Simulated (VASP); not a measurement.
# SrAg5 in VASP: single point with r2SCAN

Aim: the single point of SrAg5 with r2SCAN.

Everything below comes from runs of VASP 6.6.1. Logs are shortened: lines on timing, memory, paths and dates and some standing lists are left out, and cuts for length are marked.

## Step 1: The cell of the first run

The typed cell holds 6 atoms: a = 5.720 Å, b = 5.720 Å, c = 4.655 Å, α = 90.00°, β = 90.00°, γ = 120.00°.

## Step 2: Single point, r2SCAN

POSCAR reads:

```
SrAg5
1.0
    5.7195917800      0.0000000000      0.0000000000
   -2.8597958900      4.9533075800      0.0000000000
    0.0000000000      0.0000000000      4.6552941800
Ag Sr
5 1
Direct
    0.3333000000      0.6667000000      0.0000000000
    0.6666000000      0.3333000000      0.0000000000
    0.5000000000      0.0000000000      0.5000000000
    0.5000000000      0.5000000000      0.5000000000
    0.0000000000      0.5000000000      0.5000000000
    0.0000000000      0.0000000000      0.0000000000
```

INCAR.step1 reads:

```
PREC     = Accurate       # precision mode
ENCUT    = 520            # plane-wave cutoff, eV
ISMEAR   = -1             # smearing method
SIGMA    = 0.145          # smearing width, eV
LREAL    = False          # projectors in reciprocal space
LASPH    = True           # aspherical terms in the spheres
NELM     = 60             # most SCF steps
NBANDS   = 42             # bands
GGA      = PE             # functional
ALGO     = Normal         # electronic algorithm
EDIFF    = 1E-4           # SCF threshold, eV
LWAVE    = True           # write WAVECAR
LCHARG   = False          # write CHGCAR
```

INCAR.step2 reads:

```
PREC     = Accurate       # precision mode
ENCUT    = 520            # plane-wave cutoff, eV
EDIFF    = 1E-6           # SCF threshold, eV
ISMEAR   = -1             # smearing method
SIGMA    = 0.145          # smearing width, eV
LREAL    = False          # projectors in reciprocal space
LASPH    = True           # aspherical terms in the spheres
NELM     = 60             # most SCF steps
ALGO     = Normal         # electronic algorithm
ISIF     = 2              # what is computed and relaxed
LWAVE    = False          # write WAVECAR
LCHARG   = False          # write CHGCAR
METAGGA  = R2SCAN         # meta-GGA
LMIXTAU  = True         
NBANDS   = 42             # bands
ISTART   = 1
```

KPOINTS reads:

```
regular mesh
0
Gamma
  4 4 4
```

Potentials or basis: VASP PAW PBE potentials, release 64 (Ag, Sr_sv).

On the command line:

```sh
$ cat potpaw_PBE.64/Ag/POTCAR potpaw_PBE.64/Sr_sv/POTCAR > POTCAR
$ cp INCAR.step1 INCAR
$ mpirun -np 1 vasp_std > vasp.out
$ cp INCAR.step2 INCAR
$ mpirun -np 1 vasp_std > vasp.out
```

OUTCAR:

```text
PREC = Accurate
   ENCUT = 520
   EDIFF = 1E-6
   ISMEAR = -1
   LREAL = False
   LASPH = True
   NELM = 60
   ISIF = 2
   METAGGA = R2SCAN
   ISTART = 1

 ion  position               nearest neighbor table
   1  0.333  0.667  0.000-   3 2.85   3 2.85   5 2.85   5 2.85   4 2.85   4 2.85   2 3.30   6 3.30
                             6 3.30   2 3.30   2 3.30   6 3.30
   2  0.667  0.333  0.000-   3 2.85   3 2.85   4 2.85   4 2.85   5 2.85   5 2.85   1 3.30   6 3.30
                             6 3.30   1 3.30   1 3.30   6 3.30
   3  0.500  0.000  0.500-   1 2.85   2 2.85   1 2.85   2 2.85   4 2.86   5 2.86   4 2.86   5 2.86
                             6 3.69   6 3.69   6 3.69   6 3.69
   4  0.500  0.500  0.500-   2 2.85   2 2.85   1 2.85   1 2.85   3 2.86   3 2.86   5 2.86   5 2.86
                             6 3.69   6 3.69   6 3.69   6 3.69
   5  0.000  0.500  0.500-   1 2.85   1 2.85   2 2.85   2 2.85   3 2.86   3 2.86   4 2.86   4 2.86
                             6 3.69   6 3.69   6 3.69   6 3.69
   6  0.000  0.000  0.000-   2 3.30   1 3.30   1 3.30   2 3.30   2 3.30   1 3.30   4 3.69   5 3.69
                             4 3.69   5 3.69   5 3.69   5 3.69   4 3.69   4 3.69   3 3.69   3 3.69

  LATTYP: Found a hexagonal cell.
 ALAT       =     5.7195917800
 C/A-ratio  =     0.8139207061

  Lattice vectors:

 A1 = (   5.7195917800,   0.0000000000,   0.0000000000)
 A2 = (  -2.8597958900,   4.9533075800,   0.0000000000)
 A3 = (   0.0000000000,   0.0000000000,   4.6552941800)

Analysis of symmetry for initial positions (statically):
=====================================================================
 Subroutine PRICEL returns:
 Original cell was already a primitive cell.

 Routine SETGRP: Setting up the symmetry group for a
 hexagonal supercell.

 Subroutine GETGRP returns: Found  4 space group operations
 (whereof  4 operations were pure point group operations)
 out of a pool of 24 trial point group operations.

The static configuration has the point symmetry C_2v.

Analysis of symmetry for dynamics (positions and initial velocities):
=====================================================================
 Subroutine PRICEL returns:
 Original cell was already a primitive cell.

 Routine SETGRP: Setting up the symmetry group for a
 hexagonal supercell.

 Subroutine GETGRP returns: Found  4 space group operations
 (whereof  4 operations were pure point group operations)
 out of a pool of 24 trial point group operations.

The dynamic configuration has the point symmetry C_2v.

 Subroutine INISYM returns: Found  4 space group operations
 (whereof  4 operations are pure point group operations),
 and found     1 'primitive' translations

----------------------------------------------------------------------------------------

                                     Primitive cell

  volume of cell :     131.8887

  direct lattice vectors                    reciprocal lattice vectors
     5.719591780  0.000000000  0.000000000     0.174837652  0.100942651  0.000000000
    -2.859795890  4.953307580  0.000000000     0.000000000  0.201885303  0.000000000
     0.000000000  0.000000000  4.655294180     0.000000000  0.000000000  0.214809196

  length of vectors
     5.719591780  5.719588142  4.655294180     0.201885174  0.201885303  0.214809196

  position of ions in fractional coordinates (direct lattice)
     0.333300000  0.666700000  0.000000000
     0.666600000  0.333300000  0.000000000
     0.500000000  0.000000000  0.500000000
     0.500000000  0.500000000  0.500000000
     0.000000000  0.500000000  0.500000000
     0.000000000  0.000000000  0.000000000

  ion indices of the primitive-cell ions
   primitive index   ion index
                 1           1
                 2           2
                 3           3
                 4           4
                 5           5
                 6           6

----------------------------------------------------------------------------------------

 KPOINTS: regular mesh

Automatic generation of k-mesh.
 Grid dimensions read from file:
 generate k-points for:    4    4    4

 Generating k-lattice:

  Cartesian coordinates                     Fractional coordinates (reciprocal lattice)
     0.043709413  0.025235663  0.000000000     0.250000000  0.000000000  0.000000000
     0.000000000  0.050471326  0.000000000     0.000000000  0.250000000  0.000000000
     0.000000000  0.000000000  0.053702299     0.000000000  0.000000000  0.250000000

  Length of vectors
     0.050471294  0.050471326  0.053702299

  Shift w.r.t. Gamma in fractional coordinates (k-lattice)
     0.000000000  0.000000000  0.000000000

 Subroutine IBZKPT returns following result:
 ===========================================

 Found     21 irreducible k-points:

 Following reciprocal coordinates:
            Coordinates               Weight
  0.000000  0.000000  0.000000      1.000000
  0.250000  0.000000  0.000000      4.000000
  0.000000  0.250000  0.000000      2.000000
  0.500000  0.000000  0.000000      2.000000
  0.000000  0.500000  0.000000      1.000000
  0.250000  0.250000  0.000000      4.000000
[... 13 lines left out ...]
  0.250000  0.250000  0.500000      4.000000
  0.500000  0.250000  0.500000      2.000000
   k-points           NKPTS =     21   k-points in BZ     NKDIM =     21   number of bands    NBANDS=     42
   number of dos      NEDOS =    301   number of ions     NIONS =      6
   total plane-waves  NPLWV =  82944
   dimension x,y,z NGX =    48 NGY =   48 NGZ =   36
   dimension x,y,z NGXF=    96 NGYF=   96 NGZF=   72
   ions per type =               5   1
   NGX,Y,Z   is equivalent  to a cutoff of  13.95, 13.95, 12.86 a.u.
   NGXF,Y,Z  is equivalent  to a cutoff of  27.90, 27.90, 25.71 a.u.
 SYSTEM =  unknown system
   PREC   = accura    normal or accurate (medium, high low for compatibility)
   ISTART =      1    job   : 0-new  1-cont  2-samecut
   ICHARG =      0    charge: 1-file 2-atom 10-const
   ISPIN  =      1    spin polarized calculation?
   LNONCOLLINEAR =      F non collinear calculations
   LSORBIT =      F    spin-orbit coupling
   LASPH  =      T    aspherical Exc in radial PAW
   ENCUT  =  520.0 eV  38.22 Ry    6.18 a.u.  10.63 10.63  8.66*2*pi/ulx,y,z
   NELM   =     60;   NELMIN=  2; NELMDL=  0     # of ELM steps
   EDIFF  = 0.1E-05   stopping-criterion for ELM
   LREAL  =      F    real-space projection
   EDIFFG = 0.1E-04   stopping-criterion for IOM
   NSW    =      0    number of steps for IOM
   IBRION =     -1    ionic relax: 0-MD 1-quasi-New 2-CG
   NFREE  =      0    steps in history (QN), initial steepest desc. (CG)
   ISIF   =      2    stress and relaxation
   ISYM   =      2    0-nonsym 1-usesym 2-fastsym
   POTIM  = 0.5000    time-step for ionic-motion
   TEBEG  =    0.0;   TEEND  =   0.0 temperature during run
   PSTRESS=    0.0 pullay stress
   NELECT =      65.0000    total number of electrons
   NUPDOWN=      -1.0000    fix difference up-down
   EMIN   =  10.00;   EMAX   =-10.00  energy-range for DOS
   EFERMI =   0.00;   METHOD = LEGACY
   ISMEAR =    -1;   SIGMA  =   0.14  broadening in eV -4-tet -1-fermi 0-gaus
   EFERMI_NEDOS =   21; number of points for ismear=-14 and -15
   IALGO  =     38    algorithm
   IMIX   =      4    mixing-type and parameters
     AMIX     =   0.40;   BMIX     =  1.00
     AMIX_MAG =   1.60;   BMIX_MAG =  1.00
  volume/ion in A,a.u.               =      21.98       148.34
  Fermi-wavevector in a.u.,A,eV,Ry     =   1.293134  2.443669 22.751594  1.672195
  Thomas-Fermi vector in A             =   2.424798
   LORBIT       =      0    0 simple, 1 ext, 2 COOP (PROOUT), +10 PAW based schemes
   METAGGA = R2SCAN    functional components
   LHFCALC =     F    Hartree Fock is set to
   AEXX    =    0.0000 exact exchange contribution
   IVDW    =     0    specifies the selected vdW correction
   LEPSILON=     F    determine dielectric tensor
   LRPA    =     F    only Hartree local field effects (RPA)
 non-spin polarized calculation
  energy-cutoff  :      520.00
  volume of cell :      131.89
 maximum number of plane-waves:      3581
 NGX is ok and might be reduce to    48
   NGX = 21   NGY = 21   NGZ = 17

 number of electron      64.9999991 magnetization

 Free energy of the ion-electron system (eV)
  ---------------------------------------------------
  ext. energy  EPLUGINS =         0.00000000
  ---------------------------------------------------
  free energy    TOTEN  =      -122.99899437 eV

  energy without entropy =     -122.81189138  energy(sigma->0) =     -122.90544288

 E-fermi :   6.1914     XC(G=0): -11.3291

 val. band max:        6.1824924689   @ k =   0.0000   0.2500   0.0000
 cond. band min:       6.2942682255   @ k =   0.5000   0.0000   0.2500
 fundamental gap:      0.1117757565
 Fermi energy:         6.1914206280

 k-point     1 :       0.0000    0.0000    0.0000
  band No.  band energies     occupation
      1     -31.3022      2.00000
      2     -12.7105      2.00000
      3     -12.6896      2.00000
      4     -12.6896      2.00000
      5      -1.2547      2.00000
      6      -0.2445      2.00000
[... 34 lines left out ...]
     41      12.5725      0.00000
     42      12.5726      0.00000

 k-point     2 :       0.2500    0.0000    0.0000
  band No.  band energies     occupation
      1     -31.3021      2.00000
      2     -12.7110      2.00000
      3     -12.6954      2.00000
      4     -12.6898      2.00000
      5      -0.9269      2.00000
      6       0.0198      2.00000
[... 34 lines left out ...]
     41      12.0995      0.00000
     42      12.8601      0.00000

 k-point     3 :       0.0000    0.2500    0.0000
  band No.  band energies     occupation
      1     -31.3021      2.00000
      2     -12.7110      2.00000
      3     -12.6954      2.00000
      4     -12.6898      2.00000
      5      -0.9268      2.00000
      6       0.0198      2.00000
[... 34 lines left out ...]
     41      12.0996      0.00000
     42      12.8597      0.00000

 k-point     4 :       0.5000    0.0000    0.0000
  band No.  band energies     occupation
      1     -31.3020      2.00000
      2     -12.7115      2.00000
      3     -12.7011      2.00000
      4     -12.6900      2.00000
      5      -0.4527      2.00000
      6       0.2224      2.00000
[... 709 lines left out ...]
     41      12.3618      0.00000
     42      13.2868      0.00000

 k-point    20 :       0.2500    0.2500    0.5000
  band No.  band energies     occupation
      1     -31.3006      2.00000
      2     -12.7540      2.00000
      3     -12.6918      2.00000
      4     -12.6877      2.00000
      5      -0.1291      2.00000
      6       0.1912      2.00000
[... 34 lines left out ...]
     41      12.2871      0.00000
     42      13.5247      0.00000

 k-point    21 :       0.5000    0.2500    0.5000
  band No.  band energies     occupation
      1     -31.3006      2.00000
      2     -12.7540      2.00000
      3     -12.6918      2.00000
      4     -12.6877      2.00000
      5      -0.1292      2.00000
      6       0.1911      2.00000
[... 34 lines left out ...]
     41      12.2871      0.00000
     42      13.5246      0.00000

------------------------ aborting loop because EDIFF is reached ----------------------------------------

  FORCE on cell =-STRESS in cart. coord.  units (eV):
  Direction    XX          YY          ZZ          XY          YZ          ZX
  --------------------------------------------------------------------------------------
  -------------------------------------------------------------------------------------
  Total       -1.1510082     -1.1514935     -0.1892710      0.0000000      0.0000000      0.0000000
  in kB      -13.9823940    -13.9882890     -2.2992551      0.0000000      0.0000000      0.0000000
  external PRESSURE =     -10.0899794 kB  Pullay stress =       0.0000000 kB

 VOLUME and BASIS-vectors are now :
 -----------------------------------------------------------------------------
  energy-cutoff  :      520.00
  volume of cell :      131.89
      direct lattice vectors                 reciprocal lattice vectors
     5.719591780  0.000000000  0.000000000     0.174837652  0.100942651  0.000000000
    -2.859795890  4.953307580  0.000000000     0.000000000  0.201885303  0.000000000
     0.000000000  0.000000000  4.655294180     0.000000000  0.000000000  0.214809196

 POSITION                                       TOTAL-FORCE (eV/Angst)
 -----------------------------------------------------------------------------------
     -0.00029      3.30237      0.00000         0.000868     -0.000429      0.000000
      2.85951      1.65094      0.00000         0.000868      0.000429      0.000000
      2.85980      0.00000      2.32765        -0.000057      0.000000      0.000000
      1.42990      2.47665      2.32765        -0.000446      0.000225      0.000000
     -1.42990      2.47665      2.32765        -0.000446     -0.000225      0.000000
      0.00000      0.00000      0.00000        -0.000786      0.000000      0.000000
 -----------------------------------------------------------------------------------
    total drift:                               -0.000019      0.000000     -0.000000

  FREE ENERGIE OF THE ION-ELECTRON SYSTEM (eV)
  ---------------------------------------------------
  free  energy   TOTEN  =      -122.9989943688 eV

  energy  without entropy=     -122.8118913827  energy(sigma->0) =     -122.90544288
```

It took 11 min on 1 thread of AMD EPYC 7R43 (Zen 3), shared host; peak memory 0.32 GiB.

What came out:

```yaml
Free_energy: -122.9990 eV
Pressure: -1.0 GPa
```

Stress tensor (GPa, compression positive):
```
-1.40  0.00  0.00
 0.00 -1.40  0.00
 0.00  0.00 -0.23
```

Levels at points of the mesh, in eV from the Fermi level:
| k point | band 30 | band 31 | band 32 | band 33 | band 34 | band 35 |
| --- | --- | --- | --- | --- | --- | --- |
| (0.00, 0.00, 0.00) | -3.24 | -0.37 | 0.45 | 0.45 | 0.69 | 1.51 |
| (0.50, 0.00, 0.00) | -3.92 | -3.28 | -0.38 | -0.20 | 1.61 | 2.51 |
| (0.00, 0.50, 0.00) | -3.92 | -3.28 | -0.38 | -0.20 | 1.61 | 2.51 |
| (0.00, 0.00, 0.50) | -3.29 | -3.24 | 0.33 | 0.33 | 0.38 | 1.01 |
| (0.50, 0.00, 0.50) | -3.27 | -2.22 | -2.12 | -1.55 | 1.19 | 1.21 |
| (0.00, 0.50, 0.50) | -3.27 | -2.22 | -2.12 | -1.55 | 1.19 | 1.21 |

Caveat: the PAW data sets were made with another functional, which shifts forces and pressure a little.
